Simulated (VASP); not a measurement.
# IrRu under changes of volume

One of the cells (13.528 Å³/atom); the others are scaled copies at fixed shape and fractional positions:

```
Ir Ru
1.0
     1.33506    0.77080    4.38184
    -1.33506    0.77080    4.38184
     0.00000   -1.54160    4.38184
Ir Ru
1 1
Direct
  0.00000 0.00000 0.00000
  0.50000 0.50000 0.50000
```

The cell comes from a database or a generator and needn't be the stable form of this composition.

| Item | Value |
| --- | --- |
| Program | VASP 6.6.1 |
| Functional | LDA |
| Potentials or basis | VASP PAW LDA potentials, release 64 (Ir, Ru_pv) |
| Cutoff | 520 eV |
| k mesh | 10 × 10 × 10 |
| Occupations | fermi-dirac, width 0.05 eV |
| Spin | no spin polarisation |

```csv
volume (Å³/atom),energy over the lowest point (meV/atom),pressure (GPa)
12.986,28.23,17.4
13.257,?,?
13.528,0.00,-0.1
13.798,6.28,-7.3
14.069,24.13,-13.8
```

**Question.** What does the run at 13.257 Å³/atom give?

**Answer.** Energy over the lowest point 6.77 meV/atom; pressure 8.1 GPa.

Worked out: A Birch-Murnaghan fit of order 2 (a polynomial in V^(-2/3)) to the other rows has its minimum at 13.53 Å³/atom with B0 = V·E''(V) = 385 GPa at fixed shape and positions, which overstates the stiffness. It gives 6.92 meV/atom at 13.257 Å³/atom, against the run's 6.77, and -dE/dV = 8.2 GPa, against 8.1.

Energies are extrapolated to zero smearing.

Timing: 5 timed runs behind this (LDA equation of state; inputs of 2 atoms) took 43 to 53 s of wall time each (median 50 s), on one MPI rank of Intel Xeon 6975P-C (Granite Rapids). Launch command: `mpirun -np 1 vasp_std > vasp.out`. The hosts were shared with other jobs, which can slow a run.
